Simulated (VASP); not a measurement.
# SrPb (Cmcm) in VASP: single point with PBEsol

Aim: the single point of SrPb with PBEsol.

All numbers are computed with VASP 6.6.1; they aren't measurements. Logs are shortened: lines on timing, memory, paths and dates and some standing lists are left out, and cuts for length are marked.

## (1) The cell of the first run

It takes space group Cmcm (No. 63, orthorhombic). Conventional cell: a = 5.018 Å, b = 12.230 Å, c = 4.648 Å, α = 90.00°, β = 90.00°, γ = 90.00°. Within 4.7 Å of Sr (site symmetry m2m) lie 7 Pb at 3.48 to 3.59 Å and 8 Sr at 3.98 to 4.65 Å. Within 4.0 Å of Pb (site symmetry m2m) lie 2 Pb at 3.01 Å and 7 Sr at 3.48 to 3.59 Å.

## (2) Single point, PBEsol

INCAR reads:

```
SYSTEM = SrPb
PREC = Accurate ; ENCUT = 520
EDIFF = 1E-7 ; ISMEAR = -1
SIGMA = 0.1 ; LREAL = .False.
LASPH = .True. ; NELM = 60
ALGO = Normal ; ISIF = 2
LWAVE = .False. ; LCHARG = .False.
GGA = PS ; NBANDS = 32
```

KPOINTS reads:

```
Automatic mesh
0
Gamma
  5 5 5
  0 0 0
```

POSCAR reads:

```
SrPb
1.0
    2.5090000000     -6.1150000000      0.0000000000
    2.5090000000      6.1150000000      0.0000000000
    0.0000000000      0.0000000000      4.6480000000
Sr Pb
2 2
Direct
    0.8680000000      0.1320000000      0.2500000000
    0.1320000000      0.8680000000      0.7500000000
    0.5780000000      0.4220000000      0.2500000000
    0.4220000000      0.5780000000      0.7500000000
```

Potentials or basis: VASP PAW PBE potentials, release 64 (Sr_sv, Pb_d).

Launch:

```sh
> cat potpaw_PBE.64/Sr_sv/POTCAR potpaw_PBE.64/Pb_d/POTCAR > POTCAR
> mpirun -np 1 vasp_std > vasp.out
```

OUTCAR:

```text
SYSTEM = SrPb
   PREC = Accurate
   ENCUT = 520
   EDIFF = 1E-7
   ISMEAR = -1
   LREAL = .False.
   LASPH = .True.
   NELM = 60
   ISIF = 2
   GGA = PS

 ion  position               nearest neighbor table
   1  0.868  0.132  0.250-   4 3.48   4 3.48   4 3.48   4 3.48   3 3.55   3 3.59   3 3.59   2 3.98
                             2 3.98   2 4.48   2 4.48   2 4.48   2 4.48
   2  0.132  0.868  0.750-   3 3.48   3 3.48   3 3.48   3 3.48   4 3.55   4 3.59   4 3.59   1 3.98
                             1 3.98   1 4.48   1 4.48   1 4.48   1 4.48
   3  0.578  0.422  0.250-   4 3.01   4 3.01   2 3.48   2 3.48   2 3.48   2 3.48   1 3.55   1 3.59
                             1 3.59
   4  0.422  0.578  0.750-   3 3.01   3 3.01   1 3.48   1 3.48   1 3.48   1 3.48   2 3.55   2 3.59
                             2 3.59

  LATTYP: Found a base centered orthorhombic cell.
 ALAT       =     5.0180000000
 B/A-ratio  =     2.4372259864
 C/A-ratio  =     0.9262654444

  Lattice vectors:

 A1 = (   2.5090000000,  -6.1150000000,   0.0000000000)
 A2 = (   2.5090000000,   6.1150000000,   0.0000000000)
 A3 = (   0.0000000000,   0.0000000000,   4.6480000000)

Analysis of symmetry for initial positions (statically):
=====================================================================
 Subroutine PRICEL returns:
 Original cell was already a primitive cell.

 Routine SETGRP: Setting up the symmetry group for a
 base centered orthorhombic supercell.

 Subroutine GETGRP returns: Found  8 space group operations
 (whereof  4 operations were pure point group operations)
 out of a pool of  8 trial point group operations.

The static configuration has the point symmetry C_2h.
 The point group associated with its full space group is D_2h.

Analysis of symmetry for dynamics (positions and initial velocities):
=====================================================================
 Subroutine PRICEL returns:
 Original cell was already a primitive cell.

 Routine SETGRP: Setting up the symmetry group for a
 base centered orthorhombic supercell.

 Subroutine GETGRP returns: Found  8 space group operations
 (whereof  4 operations were pure point group operations)
 out of a pool of  8 trial point group operations.

The dynamic configuration has the point symmetry C_2h.
 The point group associated with its full space group is D_2h.

 Subroutine INISYM returns: Found  8 space group operations
 (whereof  4 operations are pure point group operations),
 and found     1 'primitive' translations

----------------------------------------------------------------------------------------

                                     Primitive cell

  volume of cell :     142.6242

  direct lattice vectors                    reciprocal lattice vectors
     2.509000000 -6.115000000  0.000000000     0.199282583 -0.081766149  0.000000000
     2.509000000  6.115000000  0.000000000     0.199282583  0.081766149  0.000000000
     0.000000000  0.000000000  4.648000000     0.000000000  0.000000000  0.215146299

  length of vectors
     6.609713004  6.609713004  4.648000000     0.215404853  0.215404853  0.215146299

  position of ions in fractional coordinates (direct lattice)
     0.868000000  0.132000000  0.250000000
     0.132000000  0.868000000  0.750000000
     0.578000000  0.422000000  0.250000000
     0.422000000  0.578000000  0.750000000

  ion indices of the primitive-cell ions
   primitive index   ion index
                 1           1
                 2           2
                 3           3
                 4           4

----------------------------------------------------------------------------------------

 KPOINTS: Automatic mesh

Automatic generation of k-mesh.
 Grid dimensions read from file:
 generate k-points for:    5    5    5

 Generating k-lattice:

  Cartesian coordinates                     Fractional coordinates (reciprocal lattice)
     0.039856517 -0.016353230  0.000000000     0.200000000 -0.000000000  0.000000000
     0.039856517  0.016353230  0.000000000    -0.000000000  0.200000000  0.000000000
     0.000000000  0.000000000  0.043029260     0.000000000  0.000000000  0.200000000

  Length of vectors
     0.043080971  0.043080971  0.043029260

  Shift w.r.t. Gamma in fractional coordinates (k-lattice)
     0.000000000  0.000000000  0.000000000

 Subroutine IBZKPT returns following result:
 ===========================================

 Found     27 irreducible k-points:

 Following reciprocal coordinates:
            Coordinates               Weight
  0.000000  0.000000  0.000000      1.000000
  0.200000  0.000000  0.000000      4.000000
  0.400000 -0.000000  0.000000      4.000000
  0.200000  0.200000  0.000000      2.000000
  0.400000  0.200000  0.000000      4.000000
 -0.400000  0.200000  0.000000      4.000000
[... 16 lines left out ...]
  0.400000  0.200000  0.400000      8.000000
 -0.400000  0.200000  0.400000      8.000000
 [... further k-points ...]
   k-points           NKPTS =     27   k-points in BZ     NKDIM =     27   number of bands    NBANDS=     32
   number of dos      NEDOS =    301   number of ions     NIONS =      4
   total plane-waves  NPLWV =  90000
   dimension x,y,z NGX =    50 NGY =   50 NGZ =   36
   dimension x,y,z NGXF=   100 NGYF=  100 NGZF=   72
   ions per type =               2   2
   NGX,Y,Z   is equivalent  to a cutoff of  12.58, 12.58, 12.88 a.u.
   NGXF,Y,Z  is equivalent  to a cutoff of  25.15, 25.15, 25.75 a.u.
 SYSTEM =  SrPb
   PREC   = accura    normal or accurate (medium, high low for compatibility)
   ISTART =      0    job   : 0-new  1-cont  2-samecut
   ICHARG =      2    charge: 1-file 2-atom 10-const
   ISPIN  =      1    spin polarized calculation?
   LNONCOLLINEAR =      F non collinear calculations
   LSORBIT =      F    spin-orbit coupling
   LASPH  =      T    aspherical Exc in radial PAW
   ENCUT  =  520.0 eV  38.22 Ry    6.18 a.u.  12.29 12.29  8.64*2*pi/ulx,y,z
   NELM   =     60;   NELMIN=  2; NELMDL= -5     # of ELM steps
   EDIFF  = 0.1E-06   stopping-criterion for ELM
   LREAL  =      F    real-space projection
   EDIFFG = 0.1E-05   stopping-criterion for IOM
   NSW    =      0    number of steps for IOM
   IBRION =     -1    ionic relax: 0-MD 1-quasi-New 2-CG
   NFREE  =      0    steps in history (QN), initial steepest desc. (CG)
   ISIF   =      2    stress and relaxation
   ISYM   =      2    0-nonsym 1-usesym 2-fastsym
   POTIM  = 0.5000    time-step for ionic-motion
   TEBEG  =    0.0;   TEEND  =   0.0 temperature during run
   PSTRESS=    0.0 pullay stress
   NELECT =      48.0000    total number of electrons
   NUPDOWN=      -1.0000    fix difference up-down
   EMIN   =  10.00;   EMAX   =-10.00  energy-range for DOS
   EFERMI =   0.00;   METHOD = LEGACY
   ISMEAR =    -1;   SIGMA  =   0.10  broadening in eV -4-tet -1-fermi 0-gaus
   EFERMI_NEDOS =   21; number of points for ismear=-14 and -15
   IALGO  =     38    algorithm
   IMIX   =      4    mixing-type and parameters
     AMIX     =   0.40;   BMIX     =  1.00
     AMIX_MAG =   1.60;   BMIX_MAG =  1.00
  volume/ion in A,a.u.               =      35.66       240.62
  Fermi-wavevector in a.u.,A,eV,Ry     =   1.138739  2.151905 17.643033  1.296726
  Thomas-Fermi vector in A             =   2.275443
   LORBIT       =      0    0 simple, 1 ext, 2 COOP (PROOUT), +10 PAW based schemes
   GGA     = PS    functional components
   LHFCALC =     F    Hartree Fock is set to
   AEXX    =    0.0000 exact exchange contribution
   IVDW    =     0    specifies the selected vdW correction
   LEPSILON=     F    determine dielectric tensor
   LRPA    =     F    only Hartree local field effects (RPA)
 non-spin polarized calculation
  energy-cutoff  :      520.00
  volume of cell :      142.62
 maximum number of plane-waves:      3866
 NGX is ok and might be reduce to    50
   NGX = 25   NGY = 25   NGZ = 17

 number of electron      47.9999999 magnetization

 Free energy of the ion-electron system (eV)
  ---------------------------------------------------
  ext. energy  EPLUGINS =         0.00000000
  ---------------------------------------------------
  free energy    TOTEN  =       -13.98543529 eV

  energy without entropy =      -13.93292313  energy(sigma->0) =      -13.95917921

 E-fermi :   4.3383     XC(G=0):  -9.0971

 val. band max:        4.2948840326   @ k =  -0.2000   0.2000   0.4000
 cond. band min:       4.3559874472   @ k =   0.0000   0.0000   0.0000
 fundamental gap:      0.0611034145
 Fermi energy:         4.3383497711

 k-point     1 :       0.0000    0.0000    0.0000
  band No.  band energies     occupation
      1     -31.5886      2.00000
      2     -31.5706      2.00000
      3     -13.7614      2.00000
      4     -13.6597      2.00000
      5     -13.6367      2.00000
      6     -13.6225      2.00000
[... 24 lines left out ...]
     31       7.7020      0.00000
     32       7.8111      0.00000

 k-point     2 :       0.2000    0.0000    0.0000
  band No.  band energies     occupation
      1     -31.5876      2.00000
      2     -31.5712      2.00000
      3     -13.7557      2.00000
      4     -13.6759      2.00000
      5     -13.6534      2.00000
      6     -13.6307      2.00000
[... 24 lines left out ...]
     31       7.9276      0.00000
     32       8.3210      0.00000

 k-point     3 :       0.4000   -0.0000    0.0000
  band No.  band energies     occupation
      1     -31.5856      2.00000
      2     -31.5724      2.00000
      3     -13.7465      2.00000
      4     -13.7084      2.00000
      5     -13.6713      2.00000
      6     -13.6424      2.00000
[... 24 lines left out ...]
     31       8.0785      0.00000
     32       8.3325      0.00000

 k-point     4 :       0.2000    0.2000    0.0000
  band No.  band energies     occupation
      1     -31.5861      2.00000
      2     -31.5719      2.00000
      3     -13.7567      2.00000
      4     -13.6864      2.00000
      5     -13.6854      2.00000
      6     -13.6452      2.00000
[... 654 lines left out ...]
     31       8.5013      0.00000
     32       8.5901      0.00000

 k-point    23 :       0.4000    0.2000    0.4000
  band No.  band energies     occupation
      1     -31.5794      2.00000
      2     -31.5759      2.00000
      3     -13.7181      2.00000
      4     -13.7151      2.00000
      5     -13.6765      2.00000
      6     -13.6555      2.00000
[... 24 lines left out ...]
     31       8.4045      0.00000
     32       8.7502      0.00000

 k-point    24 :      -0.4000    0.2000    0.4000
  band No.  band energies     occupation
      1     -31.5798      2.00000
      2     -31.5760      2.00000
      3     -13.7323      2.00000
      4     -13.7145      2.00000
      5     -13.6773      2.00000
      6     -13.6601      2.00000
[... 24 lines left out ...]
     31       8.2928      0.00000
     32       8.6881      0.00000

 [... further k-points ...]
[... 5 lines left out ...]
  --------------------------------------------------------------------------------------
  -------------------------------------------------------------------------------------
  Total       -0.0903068      0.3133714      0.6715957      0.0000000      0.0000000      0.0000000
  in kB       -1.0144673      3.5202757      7.5444095      0.0000000      0.0000000      0.0000000
  external PRESSURE =       3.3500726 kB  Pullay stress =       0.0000000 kB

 VOLUME and BASIS-vectors are now :
 -----------------------------------------------------------------------------
  energy-cutoff  :      520.00
  volume of cell :      142.62
      direct lattice vectors                 reciprocal lattice vectors
     2.509000000 -6.115000000  0.000000000     0.199282583 -0.081766149  0.000000000
     2.509000000  6.115000000  0.000000000     0.199282583  0.081766149  0.000000000
     0.000000000  0.000000000  4.648000000     0.000000000  0.000000000  0.215146299

 POSITION                                       TOTAL-FORCE (eV/Angst)
 -----------------------------------------------------------------------------------
      2.50900     -4.50064      1.16200         0.000000      0.165942     -0.000000
      2.50900      4.50064      3.48600         0.000000     -0.165942      0.000000
      2.50900     -0.95394      1.16200         0.000000     -0.585915      0.000000
      2.50900      0.95394      3.48600         0.000000      0.585915     -0.000000
 -----------------------------------------------------------------------------------
    total drift:                               -0.000000      0.000000     -0.000000

  FREE ENERGIE OF THE ION-ELECTRON SYSTEM (eV)
  ---------------------------------------------------
  free  energy   TOTEN  =       -13.9854352909 eV

  energy  without entropy=      -13.9329231301  energy(sigma->0) =      -13.95917921
```

It took 1.9 min on 1 thread of Oxide Virtual Turin-like, shared host; peak memory 0.31 GiB.

What came out:

| Item | Value |
| --- | --- |
| Free energy | -13.9854 eV |
| Pressure | 0.3 GPa |
| Largest force | 0.586 eV/Å |
| Band gap on the k mesh | zero (bands 24 and 25 overlap by 0.84 eV) |

Forces on the atoms (eV/Å):
```
Sr   0.000  0.166  0.000
Sr   0.000 -0.166  0.000
Pb   0.000 -0.586  0.000
Pb   0.000  0.586  0.000
```

Stress tensor (GPa, compression positive):
```
-0.10  0.00  0.00
 0.00  0.35  0.00
 0.00  0.00  0.75
```

Caveat: the PAW data sets were made with another functional, which shifts forces and pressure a little; spin-orbit coupling is left out, which moves the levels of the heavy elements.

The gap in the log of VASP goes by the Fermi energy; the results here count the filled bands.